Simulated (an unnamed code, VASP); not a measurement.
# Cross-check of BaAs2Ru2 between VASP and the unnamed code, part 2 of 2

Wanted: the spread between two codes on one cell, functional and k mesh.  The cell comes out of the VASP series on this material, whose earlier steps may have relaxed, scaled or displaced it; both programs get it as it stands.

VASP 6.6.1 and the unnamed code.

So far: The starting structure; VASP: relaxation of cell and atoms, PBE.

### Step 3. The unnamed code: relaxation of cell and atoms, PBE

Level of this step: the unnamed code beside VASP: Kohn-Sham DFT, plane waves, PBE (unnamed code).

The unnamed code runs on its default PAW (the set named soft_2) files.

The same cell, functional, mesh and smearing now go to the unnamed code, which takes its cutoff from its data sets.

The input, input.yaml:

```yaml
crystal:
  lattice:
    - [-2.0995439899, 2.0995439899, 6.1941938351]
    - [2.0995439899, -2.0995439899, 6.1941938351]
    - [2.0995439899, 2.0995439899, -6.1941938351]
  atoms:
    - { symbol: Ba, position: [0.0, 0.0, 0.0] }
    - { symbol: Ru, position: [0.25, 0.75, 0.5] }
    - { symbol: Ru, position: [0.75, 0.25, 0.5] }
    - { symbol: As, position: [0.3500120101, 0.3500120101, 0.0] }
    - { symbol: As, position: [0.6499879899, 0.6499879899, 0.0] }
hamiltonian:
  xc: pbe
  pseudopotentials: { kind: paw }
kpoints:
  mp_grid: { grid: [10, 10, 10] }
scf:
  occupations: { method: methfessel_paxton, width: 0.15 }
relax:
  f_tol: 0.01
  max_steps: 60
  cell: { stress_tol: 0.05 }
output:
  forces: true
  stress: true
  write_density: true
  write_potential: true
  elf: true
  volumetric_format: npy
```

On the command line:

```console
dft run input.yaml --threads 4 --pin off --max-ram 9216MiB --backend cpu --events-out ev --progress --plain --runs-dir out
```

Numbers of over 12 decimals in the logs are rounded to 6 here.

What it wrote:

```text
Engine: dft, aarch64-unknown-linux-gnu
Pseudopotentials: kind: paw
Pseudopotential: Ba, paw, valence charge 10, recommended cutoff 420 eV (normal), Ba.paw
Pseudopotential: Ru, paw, valence charge 16, recommended cutoff 420 eV (normal), Ru.paw
Pseudopotential: As, paw, valence charge 15, recommended cutoff 420 eV (normal), As.paw
Functional definition: PBE
  parameter kappa = 0.804
  parameter beta = 0.066725
  exchange = pbe_x(kappa = kappa, mu = beta*pi^2/3)
  correlation = pbe_c(beta = beta)
Crystal: 5 atoms, lattice volume = 109.218 Å³
Basis set: ecut = 420 eV, 2105 PW (Γ), exchange–correlation on 96×96×96 points (8 copies of the dense FFT grid, shifted against one another)
Bands: 44, of which v1, the nominal top of the filled ones, is band 36 counted from 1 (35 counted from 0)
Symmetry: 16 space group operations
Space group: I4/mmm (ITA 139), of the structure as read, at distance tolerance 4.8e-5 Å
k-points: 102 of 1000
Non-local potential: Ba, projectors of the file, l = 0: 3, l = 1: 2, l = 2: 2, l = 3: 2
Non-local potential: Ru, projectors of the file, l = 0: 3, l = 1: 2, l = 2: 2, l = 3: 1
Non-local potential: As, projectors of the file, l = 0: 2, l = 1: 2, l = 2: 3, l = 3: 1
PAW form: soft (Blöchl's): semilocal exchange-correlation on the pseudo side does not see the compensation charge
PAW one-centre angular grid: Ba, 194 points (default); XC on 64 Gauss nodes
PAW one-centre angular grid: Ru, 590 points (default); XC on 64 Gauss nodes
PAW one-centre angular grid: As, 590 points (default); XC on 64 Gauss nodes
Initial density: superposition of atomic densities (neutral atoms: chi_scale 0, normalization atom), corrected by the library's trained network
Initial wavefunctions: pseudopotential atomic-orbital guess
Functional: x = pbe(κ = 0.804, μ = 0.219515), c = pbe(β = 0.066725)
SCF iter   1: F=—  HF=-27422.638806 eV  |F-HF|=—  |Δ(HF+E_count)|=         —  Δρ=3.68e-3  dr2=5.64e-2  ethr=1.77e-3  ⟨swp⟩=7.6  Hψ=18310  notcnv=0
preconditioner: auto → Kerker (q_TF=auto, 2.545 Å⁻¹)  [metal: Δε(μ)=0.001 eV  Ē_g=8.302 eV  σ=0.150 eV  W_gap=0.01  n_scr=32 (ndim 8)  ℏωp=20.7 eV  f_vac=0.000  D(μ)=1.67/eV (n_scr^D=10)]
SCF iter   2: F=—  HF=-27422.637059 eV  |F-HF|=—  |Δ(HF+E_count)|=   1.75e-3  S|Δr|=    0.00e0  Δρ=2.06e-3  dr2=1.53e-2  ethr=7.83e-5  ⟨swp⟩=1.5  Hψ=5386  notcnv=0  defer=3
SCF iter   3: F=—  HF=-27422.635098 eV  |F-HF|=—  |Δ(HF+E_count)|=   1.96e-3  S|Δr|=    0.00e0  Δρ=9.85e-4  dr2=5.42e-3  ethr=2.12e-5  ⟨swp⟩=2.1  Hψ=6354  notcnv=0  defer=3
SCF iter   4: F=—  HF=-27422.634364 eV  |F-HF|=—  |Δ(HF+E_count)|=   7.35e-4  S|Δr|=    0.00e0  Δρ=5.70e-4  dr2=1.14e-3  ethr=7.52e-6  ⟨swp⟩=1.9  Hψ=5032  notcnv=0  defer=3
SCF iter   5: F=—  HF=-27422.634216 eV  |F-HF|=—  |Δ(HF+E_count)|=   1.48e-4  S|Δr|=    0.00e0  Δρ=1.75e-4  dr2=6.84e-5  ethr=1.58e-6  ⟨swp⟩=2.4  Hψ=6763  notcnv=0  defer=3
SCF iter   6: F=—  HF=-27422.634288 eV  |F-HF|=—  |Δ(HF+E_count)|=   7.29e-5  S|Δr|=    0.00e0  Δρ=8.43e-5  dr2=7.20e-6  ethr=9.49e-8  ⟨swp⟩=2.0  Hψ=7689  notcnv=0  defer=3
SCF iter   7: F=—  HF=-27422.634288 eV  |F-HF|=—  |Δ(HF+E_count)|=   2.44e-7  S|Δr|=    0.00e0  Δρ=1.70e-5  dr2=4.04e-7  ethr=1.00e-8  ⟨swp⟩=2.0  Hψ=7325  notcnv=0  defer=3
SCF iter   8: F=-27422.634288 eV  HF=-27422.634288 eV  |F-HF|=2.84e-9  |Δ(HF+E_count)|=   2.12e-8  S|Δr|=    0.00e0  Δρ=4.05e-6  dr2=2.01e-8  ethr=1.39e-10  ⟨swp⟩=9.5  Hψ=31209  notcnv=0
SCF 1 converged in 8 iterations: F = -27422.634288 eV  dr2 = 2.01e-8
  greatest PAW one-centre occupation: 0.999 electrons in one spin orbital (limit 2), on the As atom at site 4 (counted from 0), in its partial waves of l = 2
relax step   1: F+E_penalty+E_count = -27422.63428816 eV  Δ(F+E_penalty+E_count) = +0.000e0 eV  max|allowed force component| = 9.875e-3 eV/Å  Δτ_max = 0.0000 Å  P = -0.491 GPa  Ω = 109.218 Å³  (8 SCF iters, dr2 threshold 1.00e-7 eV, accepted)
[...]
relax step   2: F+E_penalty+E_count = -27422.63529607 eV  Δ(F+E_penalty+E_count) = -1.008e-3 eV  max|allowed force component| = 3.530e-2 eV/Å  Δτ_max = 0.0119 Å  P = +0.201 GPa  Ω = 108.098 Å³  energy of the carried Pulay correction = +1.934e-4 eV  (6 SCF iters, dr2 threshold 5.00e-7 eV, accepted)
[...]
relax step   3: F+E_penalty+E_count = -27422.63566611 eV  Δ(F+E_penalty+E_count) = -3.700e-4 eV  max|allowed force component| = 4.949e-3 eV/Å  Δτ_max = 0.0050 Å  P = -0.013 GPa  Ω = 108.465 Å³  energy of the carried Pulay correction = +1.272e-4 eV  (6 SCF iters, dr2 threshold 1.71e-7 eV, accepted)
[...]
relax step   4: F+E_penalty+E_count = -27422.63568041 eV  Δ(F+E_penalty+E_count) = -1.430e-5 eV  max|allowed force component| = 1.377e-3 eV/Å  Δτ_max = 0.0002 Å  P = -0.008 GPa  Ω = 108.453 Å³  energy of the carried Pulay correction = +1.278e-4 eV  (5 SCF iters, dr2 threshold 6.69e-9 eV, accepted)
[...]
relax step   5: F+E_penalty+E_count = -27422.63555081 eV  Δ(F+E_penalty+E_count) = +1.296e-4 eV  max|allowed force component| = 1.359e-3 eV/Å  Δτ_max = 0.0000 Å  P = -0.007 GPa  Ω = 108.453 Å³  stress off target by 2.27e-2 GPa  SCF on the basis re-selected at this cell (its energy is not comparable with the rows above)  (6 SCF iters)
basis re-selected at this cell: Δ(F+E_penalty+E_count) = +1.296e-4 eV, ΔP = +0.001 GPa vs the last step (what re-selecting the basis moved, of the pressure what is left beyond the Pulay correction that the steps carried, after the strain that the cell walked since its last selection, with what the two solves' SCF thresholds leave and, on support functions, any second-order correction that the steps lacked; it is no m [...]
SCF converged after 6 iterations
Stability not checked: this state was not tested for a lower state beside it, because cold or Methfessel-Paxton smearing, or corrected tetrahedra, fill the levels in a way that the test cannot read (fill_not_monotonic; see scf.lower_state_search)
Free energy (F): -27422.635551 eV
Harris-Foulkes:  -27422.635551 eV  (|F-HF|=1.09e-11)
Internal energy: -27422.636789 eV  (E = F + TS)
E sigma→0 (E₀):  -27422.635860 eV
Entropy (-TS):   0.001238 eV (0.248 meV/atom)
Fermi energy:    13.600562 eV
--- Per-component energies (eV) ---
  E_band       = -774.682059
  E_kinetic    = 1410.846624
  E_local      = -9160.688662  (includes V_loc(G=0)·N_el)
  E_nonlocal   = -591.423059
  E_hartree    = 4181.924187
  E_xc         = -709.222245
  E_vxc        = -774.907084  (∫ρ·V_xc dr)
  E_paw        = -15822.498530  (= ΣΔE_a)
  E_vpaw       = -22.357692  (= ΣTr[D̂ρ^β])
  E_aug_tail   = -0.000366  (compensation charges beyond the density's cutoff)
  E_ewald      = -6731.574736
  E_smearing   = 0.001238  (= −TS)
  E_closure    = 0.000000  (closes the sum)
  Σ components = -27422.635551   (vs F -27422.635551, Δ=0.00e0)
--- Forces (eV/Å), atoms counted from 1 ---
  atom   1  Ba    -0.00000000     0.00000000     0.00000000
  atom   2  Ru     0.00000000    -0.00000000     0.00000000
  atom   3  Ru     0.00000000    -0.00000000     0.00000000
  atom   4  As     0.00000000    -0.00000000    -0.00135934
  atom   5  As     0.00000000     0.00000000     0.00135934
  max |Σ_I F_I| component: 4.77e-18 eV/Å
--- Stress (GPa, compression-positive) ---
        0.000882       0.000000       0.000000
        0.000000       0.000882       0.000000
        0.000000       0.000000      -0.022656
  P = ⅓ Tr σ = -0.0070 GPa (-0.070 kbar)
--- Band table (eV; the first three rows and the last of 102) ---
  k-point 0: bands = [... 32 lower, 12.6719, 13.4125, 13.5360, 13.5360, 14.0952, 14.7665, 15.8810, 16.6073, ... 4 higher]
  k-point 1: bands = [... 32 lower, 12.7092, 13.1930, 13.2955, 13.3219, 14.1841, 14.8298, 15.5316, 16.4854, ... 4 higher]
  k-point 2: bands = [... 32 lower, 12.6097, 12.7570, 12.8752, 12.8832, 14.3528, 14.9107, 14.9456, 16.5930, ... 4 higher]
  k-point 101: bands = [... 32 lower, 13.4253, 13.4491, 13.9109, 13.9109, 14.1150, 14.7665, 15.2646, 16.8267, ... 4 higher]
--- Relaxed structure (4 steps of the walk, 4 accepted, 1 SCFs on fresh bases) ---
  F+E_penalty+E_count = -27422.63555081 eV   max|allowed force component| = 1.359e-3 eV/Å   (the final SCF, on the basis selected at the relaxed cell)
  cell:  # Å, volume = 108.4530 Å³
    - [-2.096681, 2.096681, 6.167609]
    - [2.096681, -2.096681, 6.167609]
    - [2.096681, 2.096681, -6.167609]
  atoms:
    - { symbol: Ba, position: [0, 0, 0] }
    - { symbol: Ru, position: [0.25, 0.75, 0.5] }
    - { symbol: Ru, position: [0.75, 0.25, 0.5] }
    - { symbol: As, position: [0.350548, 0.350548, 0] }
    - { symbol: As, position: [0.649452, 0.649452, 0] }
```

The job ended after 70 s (4 threads of Arm Neoverse N1, shared host; peak memory 0.77 GiB).

### Step 4. Comparison

Known differences besides the PAW data sets themselves: both relaxations stop at a tolerance, which leaves soft axes loose, and VASP keeps its plane-wave basis; the data sets hold 72 valence electrons in the unnamed code (default PAW (the set named soft_2) files) and 48 in VASP; the cutoff is 420 eV in the unnamed code and 450 eV in VASP; the unnamed code adds a Pulay correction to the stress that steers its cell, VASP none. Total energies have different zeros and are not compared.

Compared:

| quantity | unnamed code | VASP | difference |
| --- | --- | --- | --- |
| volume (Å³) | 108.45 | 109.22 | -0.70 % |
| edge a after relaxation, in the typed setting (Å) | 6.843 | 6.869 | -0.37 % |

The walks stopped with -0.01 GPa left in the unnamed code and -0.02 GPa in VASP; each walk ends within a tolerance, so the volume difference is uncertain by about these residues over the bulk modulus, most in soft cells.

### Step 5. Summary of results

| Item | Value |
| --- | --- |
| difference in volume (relaxation of cell and atoms, PBE) | -0.70 % |

The difference in volume is -0.70 % (relaxation of cell and atoms, PBE), within the 1.2 % picked in this series as the mark of a large difference, as far as the stopping tolerances let one tell. How closely two codes agree says nothing of how well the functional describes the real material.

[Lines on the potential files, build, host, timing and source positions are cut from VASP's logs without a mark.]

[Logs are printed without paths, hosts, clocks, repeated set-up lines and the standing remarks that a program may print on its own settings, such as how far it seeks lower states.]

[Hosts, paths, dates, database ids (printed as entryN), source tags and the programs' standing remarks are cut or masked in the printed files.]
